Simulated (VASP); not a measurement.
# SrIr2 (Fd-3m) in VASP: a series of runs

SrIr2 is run at these levels: PBEsol; tasks: relaxation of cell and atoms, single point.

Everything below comes from runs of VASP 6.6.1. Logs are shortened: lines on timing, memory, paths and dates and some standing lists are left out, and cuts for length are marked.

### 1 The cell of the first run

It takes space group Fd-3m (No. 227, cubic). Conventional cell: a = 7.700 Å, b = 7.700 Å, c = 7.700 Å, α = 90.00°, β = 90.00°, γ = 90.00°. Sr (site symmetry -43m) has 12 Ir at 3.19 Å and 4 Sr at 3.33 Å within 4.2 Å. Within 3.6 Å of Ir (site symmetry -3m) lie 6 Ir at 2.72 Å and 6 Sr at 3.19 Å.

### 2 Relaxation of cell and atoms, PBEsol

INCAR

```
SYSTEM = SrIr2
  PREC = Accurate
  ENCUT = 500
  EDIFF = 1E-7
  ISMEAR = -1
  SIGMA = 0.05
  LREAL = .False.
  LASPH = .True.
  NELM = 120
  ALGO = Normal
  ISIF = 3
  LWAVE = .False.
  LCHARG = .False.
  GGA = PS
  IBRION = 2
  NSW = 80
  EDIFFG = -0.03
  GGA_COMPAT = .False.
  NELMIN = 4
```

KPOINTS

```
regular mesh
0
Gamma
  6 6 6
  0 0 0
```

POSCAR

```
SrIr2
1.0
    0.0000000000      3.8500000000      3.8500000000
    3.8500000000      0.0000000000      3.8500000000
    3.8500000000      3.8500000000      0.0000000000
Sr Ir
2 4
Direct
    0.0000000000      0.0000000000      0.0000000000
    0.2500000000      0.2500000000      0.2500000000
    0.6250000000      0.6250000000      0.6250000000
    0.1250000000      0.6250000000      0.6250000000
    0.6250000000      0.6250000000      0.1250000000
    0.6250000000      0.1250000000      0.6250000000
```

Potentials or basis: VASP PAW PBE potentials, release 64 (Sr_sv, Ir).

Run with:

```sh
cat potpaw_PBE.64/Sr_sv/POTCAR potpaw_PBE.64/Ir/POTCAR > POTCAR
mpirun -np 1 vasp_std > vasp.out
```

OUTCAR:

```text
SYSTEM = SrIr2
   PREC = Accurate
   ENCUT = 500
   EDIFF = 1E-7
   ISMEAR = -1
   LREAL = .False.
   LASPH = .True.
   NELM = 120
   ISIF = 3
   GGA = PS
   IBRION = 2
   NSW = 80
   EDIFFG = -0.03
   NELMIN = 4

 ion  position               nearest neighbor table
   1  0.000  0.000  0.000-   3 3.19   5 3.19   6 3.19   3 3.19   4 3.19   5 3.19   3 3.19   4 3.19
                             6 3.19   4 3.19   5 3.19   6 3.19   2 3.33   2 3.33   2 3.33   2 3.33
   2  0.250  0.250  0.250-   4 3.19   5 3.19   6 3.19   3 3.19   4 3.19   6 3.19   3 3.19   4 3.19
                             5 3.19   3 3.19   5 3.19   6 3.19   1 3.33   1 3.33   1 3.33   1 3.33
   3  0.625  0.625  0.625-   4 2.72   5 2.72   6 2.72   5 2.72   6 2.72   4 2.72   1 3.19   2 3.19
                             1 3.19   2 3.19   1 3.19   2 3.19
   4  0.125  0.625  0.625-   3 2.72   5 2.72   6 2.72   3 2.72   5 2.72   6 2.72   2 3.19   1 3.19
                             1 3.19   2 3.19   2 3.19   1 3.19
   5  0.625  0.625  0.125-   3 2.72   3 2.72   4 2.72   6 2.72   6 2.72   4 2.72   1 3.19   2 3.19
                             1 3.19   2 3.19   1 3.19   2 3.19
   6  0.625  0.125  0.625-   3 2.72   5 2.72   3 2.72   4 2.72   5 2.72   4 2.72   2 3.19   1 3.19
                             2 3.19   2 3.19   1 3.19   1 3.19

  LATTYP: Found a face centered cubic cell.
 ALAT       =     7.7000000000

  Lattice vectors:

 A1 = (   0.0000000000,   3.8500000000,   3.8500000000)
 A2 = (   3.8500000000,   0.0000000000,   3.8500000000)
 A3 = (   3.8500000000,   3.8500000000,   0.0000000000)

Analysis of symmetry for initial positions (statically):
=====================================================================
 Subroutine PRICEL returns:
 Original cell was already a primitive cell.

 Routine SETGRP: Setting up the symmetry group for a
 face centered cubic supercell.

 Subroutine GETGRP returns: Found 48 space group operations
 (whereof 24 operations were pure point group operations)
 out of a pool of 48 trial point group operations.

The static configuration has the point symmetry T_d .
 The point group associated with its full space group is O_h .

Analysis of symmetry for dynamics (positions and initial velocities):
=====================================================================
 Subroutine PRICEL returns:
 Original cell was already a primitive cell.

 Routine SETGRP: Setting up the symmetry group for a
 face centered cubic supercell.

 Subroutine GETGRP returns: Found 48 space group operations
 (whereof 24 operations were pure point group operations)
 out of a pool of 48 trial point group operations.

The dynamic configuration has the point symmetry T_d .
 The point group associated with its full space group is O_h .

 Subroutine INISYM returns: Found 48 space group operations
 (whereof 24 operations are pure point group operations),
 and found     1 'primitive' translations

----------------------------------------------------------------------------------------

                                     Primitive cell

  volume of cell :     114.1333

  direct lattice vectors                    reciprocal lattice vectors
     0.000000000  3.850000000  3.850000000    -0.129870130  0.129870130  0.129870130
     3.850000000  0.000000000  3.850000000     0.129870130 -0.129870130  0.129870130
     3.850000000  3.850000000  0.000000000     0.129870130  0.129870130 -0.129870130

  length of vectors
     5.444722215  5.444722215  5.444722215     0.224941663  0.224941663  0.224941663

  position of ions in fractional coordinates (direct lattice)
     0.000000000  0.000000000  0.000000000
     0.250000000  0.250000000  0.250000000
     0.625000000  0.625000000  0.625000000
     0.125000000  0.625000000  0.625000000
     0.625000000  0.625000000  0.125000000
     0.625000000  0.125000000  0.625000000

  ion indices of the primitive-cell ions
   primitive index   ion index
                 1           1
                 2           2
                 3           3
                 4           4
                 5           5
                 6           6

----------------------------------------------------------------------------------------

 KPOINTS: regular mesh

Automatic generation of k-mesh.
 Grid dimensions read from file:
 generate k-points for:    6    6    6

 Generating k-lattice:

  Cartesian coordinates                     Fractional coordinates (reciprocal lattice)
    -0.021645022  0.021645022  0.021645022     0.166666667  0.000000000  0.000000000
     0.021645022 -0.021645022  0.021645022     0.000000000  0.166666667  0.000000000
     0.021645022  0.021645022 -0.021645022     0.000000000  0.000000000  0.166666667

  Length of vectors
     0.037490277  0.037490277  0.037490277

  Shift w.r.t. Gamma in fractional coordinates (k-lattice)
     0.000000000  0.000000000  0.000000000

 Subroutine IBZKPT returns following result:
 ===========================================

 Found     16 irreducible k-points:

 Following reciprocal coordinates:
            Coordinates               Weight
  0.000000  0.000000  0.000000      1.000000
  0.166667  0.000000  0.000000      8.000000
  0.333333  0.000000  0.000000      8.000000
  0.500000  0.000000  0.000000      4.000000
  0.166667  0.166667  0.000000      6.000000
  0.333333  0.166667  0.000000     24.000000
[... 8 lines left out ...]
 -0.333333  0.333333  0.166667     24.000000
 -0.333333  0.500000  0.166667     12.000000
   k-points           NKPTS =     16   k-points in BZ     NKDIM =     16   number of bands    NBANDS=     33
   number of dos      NEDOS =    301   number of ions     NIONS =      6
   total plane-waves  NPLWV =  64000
   dimension x,y,z NGX =    40 NGY =   40 NGZ =   40
   dimension x,y,z NGXF=    80 NGYF=   80 NGZF=   80
   ions per type =               2   4
   NGX,Y,Z   is equivalent  to a cutoff of  12.21, 12.21, 12.21 a.u.
   NGXF,Y,Z  is equivalent  to a cutoff of  24.43, 24.43, 24.43 a.u.
 SYSTEM =  SrIr2
   PREC   = accura    normal or accurate (medium, high low for compatibility)
   ISTART =      0    job   : 0-new  1-cont  2-samecut
   ICHARG =      2    charge: 1-file 2-atom 10-const
   ISPIN  =      1    spin polarized calculation?
   LNONCOLLINEAR =      F non collinear calculations
   LSORBIT =      F    spin-orbit coupling
   LASPH  =      T    aspherical Exc in radial PAW
   ENCUT  =  500.0 eV  36.75 Ry    6.06 a.u.   9.93  9.93  9.93*2*pi/ulx,y,z
   NELM   =    120;   NELMIN=  4; NELMDL= -5     # of ELM steps
   EDIFF  = 0.1E-06   stopping-criterion for ELM
   LREAL  =      F    real-space projection
   EDIFFG = -.3E-01   stopping-criterion for IOM
   NSW    =     80    number of steps for IOM
   IBRION =      2    ionic relax: 0-MD 1-quasi-New 2-CG
   NFREE  =      1    steps in history (QN), initial steepest desc. (CG)
   ISIF   =      3    stress and relaxation
   ISYM   =      2    0-nonsym 1-usesym 2-fastsym
   POTIM  = 0.5000    time-step for ionic-motion
   TEBEG  =    0.0;   TEEND  =   0.0 temperature during run
   PSTRESS=    0.0 pullay stress
   NELECT =      56.0000    total number of electrons
   NUPDOWN=      -1.0000    fix difference up-down
   EMIN   =  10.00;   EMAX   =-10.00  energy-range for DOS
   EFERMI =   0.00;   METHOD = LEGACY
   ISMEAR =    -1;   SIGMA  =   0.05  broadening in eV -4-tet -1-fermi 0-gaus
   EFERMI_NEDOS =   21; number of points for ismear=-14 and -15
   IALGO  =     38    algorithm
   IMIX   =      4    mixing-type and parameters
     AMIX     =   0.40;   BMIX     =  1.00
     AMIX_MAG =   1.60;   BMIX_MAG =  1.00
  volume/ion in A,a.u.               =      19.02       128.37
  Fermi-wavevector in a.u.,A,eV,Ry     =   1.291220  2.440051 22.684287  1.667248
  Thomas-Fermi vector in A             =   2.423003
   LORBIT       =      0    0 simple, 1 ext, 2 COOP (PROOUT), +10 PAW based schemes
   GGA     = PS    functional components
   LHFCALC =     F    Hartree Fock is set to
   AEXX    =    0.0000 exact exchange contribution
   IVDW    =     0    specifies the selected vdW correction
   LEPSILON=     F    determine dielectric tensor
   LRPA    =     F    only Hartree local field effects (RPA)
 conjugate gradient relaxation of ions
 non-spin polarized calculation
  energy-cutoff  :      500.00
  volume of cell :      114.13
 maximum number of plane-waves:      2914
   NGX = 19   NGY = 19   NGZ = 19

--------------------------------------- Ionic step        1  -------------------------------------------

 number of electron      56.0000000 magnetization

 Free energy of the ion-electron system (eV)
  ---------------------------------------------------
  ext. energy  EPLUGINS =         0.00000000
  ---------------------------------------------------
  free energy    TOTEN  =       -44.34662124 eV

  energy without entropy =      -44.29185108  energy(sigma->0) =      -44.31923616

------------------------ aborting loop because EDIFF is reached ----------------------------------------

  FORCE on cell =-STRESS in cart. coord.  units (eV):
  Direction    XX          YY          ZZ          XY          YZ          ZX
  --------------------------------------------------------------------------------------
  -------------------------------------------------------------------------------------
  Total       -2.3205233     -2.3205233     -2.3205233     -0.0000000      0.0000000     -0.0000000
  in kB      -32.5749936    -32.5749936    -32.5749936     -0.0000000      0.0000000     -0.0000000
  external PRESSURE =     -32.5749936 kB  Pullay stress =       0.0000000 kB
[... 65 lines left out ...]
  energy  without entropy=      -44.2414748113  energy(sigma->0) =      -44.26663936

--------------------------------------- Ionic step        3  -------------------------------------------

 number of electron      56.0000003 magnetization

 Free energy of the ion-electron system (eV)
  ---------------------------------------------------
  ext. energy  EPLUGINS =         0.00000000
  ---------------------------------------------------
  free energy    TOTEN  =       -44.37054827 eV

  energy without entropy =      -44.31740949  energy(sigma->0) =      -44.34397888

 E-fermi :   6.0684     XC(G=0): -12.1142

 val. band max:        6.0547707159   @ k =   0.3333   0.1667   0.0000
 cond. band min:       6.0976987683   @ k =   0.5000   0.0000   0.0000
 fundamental gap:      0.0429280524
 Fermi energy:         6.0683960189

 k-point     1 :       0.0000    0.0000    0.0000
  band No.  band energies     occupation
      1     -27.8301      2.00000
      2     -27.5979      2.00000
      3     -10.2854      2.00000
      4     -10.2854      2.00000
      5     -10.2854      2.00000
      6      -9.7055      2.00000
[... 598 lines left out ...]
  FREE ENERGIE OF THE ION-ELECTRON SYSTEM (eV)
  ---------------------------------------------------
  free  energy   TOTEN  =       -44.3705482693 eV

  energy  without entropy=      -44.3174094932  energy(sigma->0) =      -44.34397888

 reached required accuracy - stopping structural energy minimisation
```

Run time: 4.4 min. Hardware: 1 thread of Intel Xeon 8481C, shared host; peak memory 0.28 GiB.

What came out:

| Item | Value |
| --- | --- |
| Free energy | -44.3705 eV |
| Relaxed volume | 18.64 Å³/atom |
| Relaxed cell | a = 5.408 Å, b = 5.408 Å, c = 5.408 Å, α = 60.00°, β = 60.00°, γ = 60.00° |
| Space group after relaxing (to 0.1 Å) | Fd-3m (No. 227) |
| Energy gained by relaxing | 4.0 meV/atom |
| Ionic steps | 3 |
| Pressure after relaxing | 0.0 GPa |
| Band gap on the k mesh | zero (bands 28 and 29 overlap by 1.01 eV) |

The path:
| step | energy change (eV) | largest force (eV/Å) | pressure (GPa) | volume (Å³) |
| --- | --- | --- | --- | --- |
| 1 | 0.0000 | 0.0000 | -3.26 | 114.13 |
| 2 | 0.0548 | 0.0000 | 6.60 | 107.86 |
| 3 | -0.0239 | 0.0000 | -0.04 | 111.85 |

Final structure:
```
CELL_PARAMETERS angstrom
0.00000 3.82416 3.82416
3.82416 0.00000 3.82416
3.82416 3.82416 0.00000
ATOMIC_POSITIONS crystal
Sr 0.00000 0.00000 0.00000
Sr 0.25000 0.25000 0.25000
Ir 0.62500 0.62500 0.62500
Ir 0.12500 0.62500 0.62500
Ir 0.62500 0.62500 0.12500
Ir 0.62500 0.12500 0.62500
```

Caveat: the PAW data sets were made with another functional, which shifts forces and pressure a little; spin-orbit coupling is left out, which moves the levels of the heavy elements.

### 3 Single point, PBEsol

This run uses another cell than the first one, of 18.57 Å³/atom.

INCAR

```
SYSTEM = SrIr2
PREC     = Accurate       ! precision mode
ENCUT    = 500            ! plane-wave cutoff, eV
EDIFF    = 1E-6           ! SCF threshold, eV
ISMEAR   = -1             ! smearing method
SIGMA    = 0.05           ! smearing width, eV
LREAL    = .FALSE.        ! projectors in reciprocal space
LASPH    = .TRUE.         ! aspherical terms in the spheres
NELM     = 120            ! most SCF steps
ALGO     = Normal         ! electronic algorithm
ISIF     = 2              ! what is computed and relaxed
LWAVE    = .FALSE.        ! write WAVECAR
LCHARG   = .FALSE.        ! write CHGCAR
GGA      = PS             ! functional
NBANDS   = 37             ! bands
GGA_COMPAT= .FALSE.
```

KPOINTS

```
regular mesh
0
G
  6 6 6
  0 0 0
```

POSCAR: that of step 2 with these lines changed.

```diff
@@ -2,5 +2,5 @@
 1.0
-    0.0000000000      3.8500000000      3.8500000000
-    3.8500000000      0.0000000000      3.8500000000
-    3.8500000000      3.8500000000      0.0000000000
+    0.0000000000      3.8193123969      3.8193123969
+    3.8193123969      0.0000000000      3.8193123969
+    3.8193123969      3.8193123969      0.0000000000
 Sr Ir
```

Potentials or basis: VASP PAW PBE potentials, release 64 (Sr_sv, Ir).

Run with:

```sh
cat potpaw_PBE.64/Sr_sv/POTCAR potpaw_PBE.64/Ir/POTCAR > POTCAR
mpirun -np 1 vasp_std > vasp.out
```

Run time: 79 s. Hardware: 1 thread of Intel Xeon 8481C, shared host; peak memory 0.26 GiB.

It converged, with:

| Property | Result |
| --- | --- |
| Free energy | -44.3688 eV |
| Pressure | 0.6 GPa |
| Band gap on the k mesh | zero (bands 28 and 29 overlap by 1.00 eV) |

Levels at points of the mesh, in eV from the Fermi level:
| k point | band 24 | band 25 | band 26 | band 27 | band 28 | band 29 | band 30 | band 31 | band 32 | band 33 |
| --- | --- | --- | --- | --- | --- | --- | --- | --- | --- | --- |
| (0.00, 0.00, 0.00) | -0.26 | -0.18 | -0.18 | 0.82 | 0.82 | 1.25 | 1.39 | 1.39 | 1.39 | 2.35 |
| (0.50, 0.00, 0.00) | -1.71 | -0.41 | -0.41 | -0.37 | 0.03 | 0.03 | 1.93 | 2.35 | 2.59 | 2.59 |
| (0.50, 0.50, 0.00) | -2.03 | -1.60 | -1.60 | -0.30 | -0.30 | -0.17 | -0.17 | 1.92 | 1.92 | 4.08 |

Caveat: the PAW data sets were made with another functional, which shifts forces and pressure a little; spin-orbit coupling is left out, which moves the levels of the heavy elements.

The gap in the log of VASP goes by the Fermi energy; the results here count the filled bands.